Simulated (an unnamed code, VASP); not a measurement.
**CoSi2 in two plane-wave programs**

One calculation is typed for both programs; each brings its own data sets. How far apart do they land? The cell is taken from a series of runs on this material, whose earlier steps may have relaxed, scaled, displaced or heated it; both programs get it as it stands.

Main program and level: unnamed code; plane waves, with VASP 6.6.1 beside it; PBEsol.

**1. The structure**

It takes space group I4/mmm (No. 139, tetragonal). Conventional cell: a = 3.814 Å, b = 3.814 Å, c = 5.100 Å, α = 90.00°, β = 90.00°, γ = 90.00°. Nearest to Si lie 4 Co at 2.29 Å and 2 Si at 2.55 Å. Nearest to Co lie 8 Si at 2.29 Å. Farther neighbours are not listed.

**2. The unnamed code: zone-centre phonons, PBEsol**

The unnamed code runs on its PAW soft_1 files.

Second derivatives magnify differences that forces hide, and they need a tight electronic threshold.

Contents of input.yaml:

```yaml
crystal:
  lattice:
    - [0.0, 2.697190837, 2.5500240221]
    - [2.697190837, 0.0, 2.5500240221]
    - [2.697190837, 2.697190837, 0.0]
  atoms:
    - { symbol: Si, position: [0.25, 0.25, 0.25] }
    - { symbol: Si, position: [0.75, 0.75, 0.75] }
    - { symbol: Co, position: [0.0, 0.0, 0.0] }
kpoints:
  mp_grid: { grid: [16, 16, 16] }
hamiltonian:
  xc: pbesol
  pseudopotentials: { kind: paw, paw: { folder: soft_1 }, xc_functional: pbe }
scf:
  occupations: { method: methfessel_paxton, width: 0.2 }
output:
  eigenvalues: true
phonons:
  method: dfpt
```

On the command line:

```console
dft run input.yaml --threads 4 --pin off --max-ram 10240MiB --backend cpu --events-out ev --progress --plain --runs-dir out
```

Numbers of over 12 decimals in the logs are rounded to 6 here.

Output:

```text
zone centre: on kpoints.mp_grid the ground state, and the responses unless they are solved on pairs of k-points, stand on 621 of the mesh's 4096 k-points, reduced under 4 symmetry operations, with k and −k counted as one. Each operation leaves every solved displacement unchanged or reverses it
Engine: dft, x86_64-unknown-linux-gnu
Pseudopotentials: kind: paw
Pseudopotential: Si, paw, valence charge 4, recommended cutoff 420 eV (normal), soft_1/Si.paw
Pseudopotential: Co, paw, valence charge 17, recommended cutoff 420 eV (normal), soft_1/Co.paw
Functional definition: PBEsol
  exchange = pbesol_x
  correlation = pbesol_c
Crystal: 3 atoms, lattice volume = 37.102 Å³
Basis set: ecut = 420 eV, 733 PW (Γ), exchange–correlation on 54×54×54 points (8 copies of the dense FFT grid, shifted against one another)
Bands: 17, of which v1, the nominal top of the filled ones, is band 13 counted from 1 (12 counted from 0)
Symmetry: 16 space group operations
k-points: 621 of 4096 (irreducible under 4 space group operations, time reversal used)
Non-local potential: Si, projectors of the file, l = 0: 2, l = 1: 2, l = 2: 1
Non-local potential: Co, projectors of the file, l = 0: 3, l = 1: 2, l = 2: 3, l = 3: 1
PAW form: soft (Blöchl's): semilocal exchange-correlation on the pseudo side does not see the compensation charge
PAW frozen core: Si, regenerated for the run's functional, and the local potential with it (the file was generated under x = pbe(κ = 0.804, μ = 0.219515), c = pbe(β = 0.066725))
PAW frozen core: Co, regenerated for the run's functional, and the local potential with it (the file was generated under x = pbe(κ = 0.804, μ = 0.219515), c = pbe(β = 0.066725))
PAW one-centre angular grid: Si, 110 points (default); XC on 64 Gauss nodes
PAW one-centre angular grid: Co, 590 points (default); XC on 64 Gauss nodes
Initial density: superposition of atomic densities (chi_scale 0.1, normalization cell, long waves kept (reshape's long-wave potential 0.00 eV rms))
Initial wavefunctions: pseudopotential atomic-orbital guess
Functional: x = pbesol(κ = 0.804, μ = 0.123457), c = pbesol(β = 0.046)
SCF iter   1: F=—  HF=-6338.894131 eV  |F-HF|=—  |Δ(HF+E_count)|=         —  Δρ=1.37e-1  dr2=7.74e0  ethr=3.10e-3  ⟨swp⟩=5.2  Hψ=53834  notcnv=0
preconditioner: auto → Kerker (q_TF=auto, 2.555 Å⁻¹)  [metal: Δε(μ)=0.008 eV  Ē_g=8.957 eV  σ=0.200 eV  W_gap=0.03  n_scr=14 (ndim 8)  ℏωp=25.1 eV  f_vac=0.000  D(μ)=0.96/eV (n_scr^D=8)]
SCF iter   2: F=—  HF=-6338.176891 eV  |F-HF|=—  |Δ(HF+E_count)|=   7.17e-1  S|Δr|=    0.00e0  Δρ=5.92e-2  dr2=2.00e0  ethr=3.10e-3  ⟨swp⟩=2.7  Hψ=22113  notcnv=0  defer=119
SCF iter   3: F=—  HF=-6337.719938 eV  |F-HF|=—  |Δ(HF+E_count)|=   4.57e-1  S|Δr|=    0.00e0  Δρ=2.09e-2  dr2=2.24e-1  ethr=3.10e-3  ⟨swp⟩=2.1  Hψ=18252  notcnv=0  defer=119
SCF iter   4: F=—  HF=-6337.692754 eV  |F-HF|=—  |Δ(HF+E_count)|=   2.72e-2  S|Δr|=    0.00e0  Δρ=9.55e-3  dr2=2.44e-2  ethr=8.94e-4  ⟨swp⟩=1.2  Hψ=15570  notcnv=0  defer=114
SCF iter   5: F=—  HF=-6337.691986 eV  |F-HF|=—  |Δ(HF+E_count)|=   7.68e-4  S|Δr|=    0.00e0  Δρ=3.26e-3  dr2=5.09e-3  ethr=9.76e-5  ⟨swp⟩=1.1  Hψ=10839  notcnv=0  defer=110
SCF iter   6: F=—  HF=-6337.691270 eV  |F-HF|=—  |Δ(HF+E_count)|=   7.16e-4  S|Δr|=    0.00e0  Δρ=8.43e-4  dr2=4.36e-4  ethr=2.03e-5  ⟨swp⟩=1.0  Hψ=10558  notcnv=0  defer=110
SCF iter   7: F=—  HF=-6337.691252 eV  |F-HF|=—  |Δ(HF+E_count)|=   1.75e-5  S|Δr|=    0.00e0  Δρ=1.40e-4  dr2=1.15e-5  ethr=1.74e-6  ⟨swp⟩=2.2  Hψ=15788  notcnv=0  defer=110
SCF iter   8: F=—  HF=-6337.691253 eV  |F-HF|=—  |Δ(HF+E_count)|=   8.69e-7  S|Δr|=    0.00e0  Δρ=1.81e-5  dr2=1.42e-7  ethr=4.61e-8  ⟨swp⟩=2.1  Hψ=13365  notcnv=0  defer=110
SCF iter   9: F=—  HF=-6337.691253 eV  |F-HF|=—  |Δ(HF+E_count)|=   9.31e-8  S|Δr|=    0.00e0  Δρ=4.78e-6  dr2=6.94e-9  ethr=5.67e-10  ⟨swp⟩=2.0  Hψ=15542  notcnv=0  defer=110
SCF iter  10: F=—  HF=-6337.691253 eV  |F-HF|=—  |Δ(HF+E_count)|=  3.16e-10  S|Δr|=    0.00e0  Δρ=6.46e-7  dr2=1.59e-10  ethr=2.78e-11  ⟨swp⟩=2.2  Hψ=16119  notcnv=0  defer=110
SCF iter  11: F=-6337.691253 eV  HF=-6337.691253 eV  |F-HF|=0.00e0  |Δ(HF+E_count)|=  2.46e-11  S|Δr|=    0.00e0  Δρ=1.28e-7  dr2=6.00e-12  ethr=1.00e-12  ⟨swp⟩=4.8  Hψ=53633  notcnv=0
SCF 1 converged in 11 iterations: F = -6337.691253 eV  dr2 = 6.00e-12
  greatest PAW one-centre occupation: 1.000 electrons in one spin orbital (limit 2), on the Co atom at site 2 (counted from 0), in its partial waves of l = 1
DFPT response loops at Γ: preconditioner auto → Kerker (q_TF=auto, 2.555 Å⁻¹) (partly filled bands, converged f_vac=0.000); β = 1.00, the filter's whole step (`scf.mixing.beta` (0.50) is not read by the response loops under this deck's `scf.mixing.preconditioner`; to damp them name `kerker` or `kerker_dos`, under which they read `scf.mixing.beta`, and type it under 1.00, their step now; both keys bind the ground state too); Broyden in place of MSR1
SCF converged after 11 iterations
Stability not checked: this state was not tested for a lower state beside it, because cold or Methfessel-Paxton smearing, or corrected tetrahedra, fill the levels in a way that the test cannot read (fill_not_monotonic; see scf.lower_state_search)
Free energy (F): -6337.691253 eV
Harris-Foulkes:  -6337.691253 eV  (|F-HF|=0.00e0)
Internal energy: -6337.691843 eV  (E = F + TS)
E sigma→0 (E₀):  -6337.691400 eV
Entropy (-TS):   0.000591 eV (0.197 meV/atom)
Fermi energy:    13.316480 eV
--- Per-component energies (eV) ---
  E_band       = -273.835492
  E_kinetic    = 386.655837
  E_local      = -3869.754020  (includes V_loc(G=0)·N_el)
  E_nonlocal   = 481.456203
  E_hartree    = 1755.725414
  E_xc         = -209.148577
  E_vxc        = -221.614917  (∫ρ·V_xc dr)
  E_paw        = -2536.738363  (= ΣΔE_a)
  E_vpaw       = -562.029593  (= ΣTr[D̂ρ^β])
  E_aug_tail   = 0.000038  (compensation charges beyond the density's cutoff)
  E_ewald      = -2346.139916
  E_core_change = 0.251541  (= ΣΔE_core)
  E_smearing   = 0.000591  (= −TS)
  E_closure    = -0.000000  (closes the sum)
  Σ components = -6337.691253   (vs F -6337.691253, Δ=0.00e0)
--- Band table (eV; the first three rows and the last of 621) ---
  k-point 0: bands = [... 9 lower, 11.4442, 14.4823, 16.4069, 16.5628, 16.5628, 17.1526, 17.1743, 17.1743]
  k-point 1: bands = [... 9 lower, 11.4241, 14.5086, 15.5883, 16.1867, 16.3548, 17.2870, 17.5554, 18.1610]
  k-point 2: bands = [... 9 lower, 11.3721, 14.0780, 15.2350, 15.6209, 15.7733, 17.6989, 17.7322, 18.3041]
  k-point 620: bands = [... 9 lower, 11.3202, 11.3202, 11.4389, 11.8910, 14.7968, 16.0472, 22.0554, 23.1414]
--- Phonons (Γ-DFPT): 4 representative perturbations + reference, on 621 of 4096 k-points (Σ response iterations 12) ---
  k mesh reduced under 4 symmetry operations, with k and −k counted as one. Each operation leaves every solved displacement unchanged or reverses it
  ASR residual: 5.288e-5 → 0.000e0 eV/Å²; symmetrization residual: 1.296e-6 eV/Å²
  ASR residual per site (eV/Å²): 1.76e-5 1.76e-5 5.29e-5
  Γ frequencies (cm⁻¹): 0.00 0.00 0.00 324.25 324.25 348.80 348.80 350.75 400.90
  non-analytic LO–TO correction: not included (Born effective charges unavailable; polar crystals: no LO–TO splitting at Γ)
```

Wall time 98 s (4 threads of Intel Xeon at 2.50GHz (Skylake/Cascade Lake), shared host); peak memory 1.4 GiB.

Reading the cycles: dr2 is the Hartree energy of the density residual (eV), the measure of convergence; HF is the Harris–Foulkes estimate of the energy, which meets the free energy F at convergence.

[end of part 1 of 2]

[Lines on the potential files, build, host, timing and source positions are cut from VASP's logs without a mark.]

[Logs are printed without paths, hosts, clocks, repeated set-up lines and the standing remarks that a program may print on its own settings, such as how far it seeks lower states.]

[Hosts, paths, dates, database ids (printed as entryN), source tags and the programs' standing remarks are cut or masked in the printed files.]

[VASP runs that did not converge can be left out without a line of their own.]
